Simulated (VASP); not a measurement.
Input of a VASP 6.6.1 run:

File INCAR:

```
SYSTEM = Li4CuP2O8
PREC = Accurate
ENCUT = 520
EDIFF = 1E-6
ISMEAR = -1
SIGMA = 0.05
LREAL = Auto
LASPH = .TRUE.
NELM = 60
ALGO = Normal
ISIF = 2
LWAVE = .FALSE.
LCHARG = .TRUE.
GGA = CA
LELF = .TRUE.
LVHAR = .TRUE.
NELECT = 82.0
NBANDS = 54
```

Contents of KPOINTS:

```
regular mesh
0
G
  2 2 2
  0 0 0
```

POSCAR

```
Li4CuP2O8
1.0
    4.9748860000      0.0000000000      0.0000000000
    0.0000000000      6.2169640000      0.0000000000
   -0.0324770000      0.0000000000      5.3077260000
Li Cu P O
4 1 2 8
Direct
    1.0130939118      0.7696843668      0.3395239317
    0.4732860933      0.7350211454      0.6418191142
    0.3414806857      0.2470820162      0.6597740727
    1.0070851297      0.2345839545      0.3366601818
    0.9811111014      0.4985874134      0.8380048254
    0.9821746619     -0.0265563706      0.8130977371
    0.4816603904      0.5088657422      0.1787582856
    0.8772656595     -0.0383306064      0.0891907382
    0.2707736792     -0.0444268296      0.7503213240
    0.8647534539      0.7797053353      0.6850956511
    0.3858309570      0.7289570922      0.2791214166
    0.7931025490      0.4898049916      0.2184551350
    0.4064615856      0.5087048920      0.8652292903
    0.3650407975      0.2927634775      0.2843967454
    0.9306037514      0.2025265065      0.6973419502
```

Potentials or basis: VASP PAW LDA potentials, release 64 (Li_sv, Cu, P, O).

Command:

```console
$ cat potpaw_LDA.64/Li_sv/POTCAR potpaw_LDA.64/Cu/POTCAR potpaw_LDA.64/P/POTCAR potpaw_LDA.64/O/POTCAR > POTCAR
$ mpirun -np 1 vasp_std > vasp.out
```

Question: What does it give for the band gap on the k mesh?

Answer: 1.78 eV, indirect (least direct gap 2.32 eV).

Question: Estimate the largest force.

Answer: 3.669 eV/Å.

Forces in eV/Å, atoms in the order of the input:
```
Li  -0.454 -0.270 -0.458
Li   0.390  0.150  0.153
Li   0.577  0.001  0.165
Li  -0.919 -0.011 -0.666
Cu  -0.122  0.003  0.189
P   -0.871  1.573  3.198
P    0.315 -0.710 -2.610
O    1.584  1.018 -0.925
O    3.153  0.150  0.243
O   -2.011 -1.486 -2.017
O   -0.214 -2.014  0.538
O   -0.355  0.288 -0.593
O    0.293 -0.616  2.855
O   -0.196  1.963  0.382
O   -1.172 -0.039 -0.455
```

Caveat: the k mesh is coarse (spacing up to 0.63 Å⁻¹), so the values aren't converged; the cell carries a net charge on a neutralising background, which shifts energy and pressure; the cell is charged against a uniform background, so pressure and absolute levels hang on convention. LDA gaps usually lie below the measured ones, often by a third to a half.

Time and hardware: the LDA single point behind this (15 atoms in its input) needed 83 s on one MPI rank of Intel Xeon Platinum 8559C (Emerald Rapids). The host was shared with other jobs, which can slow a run.
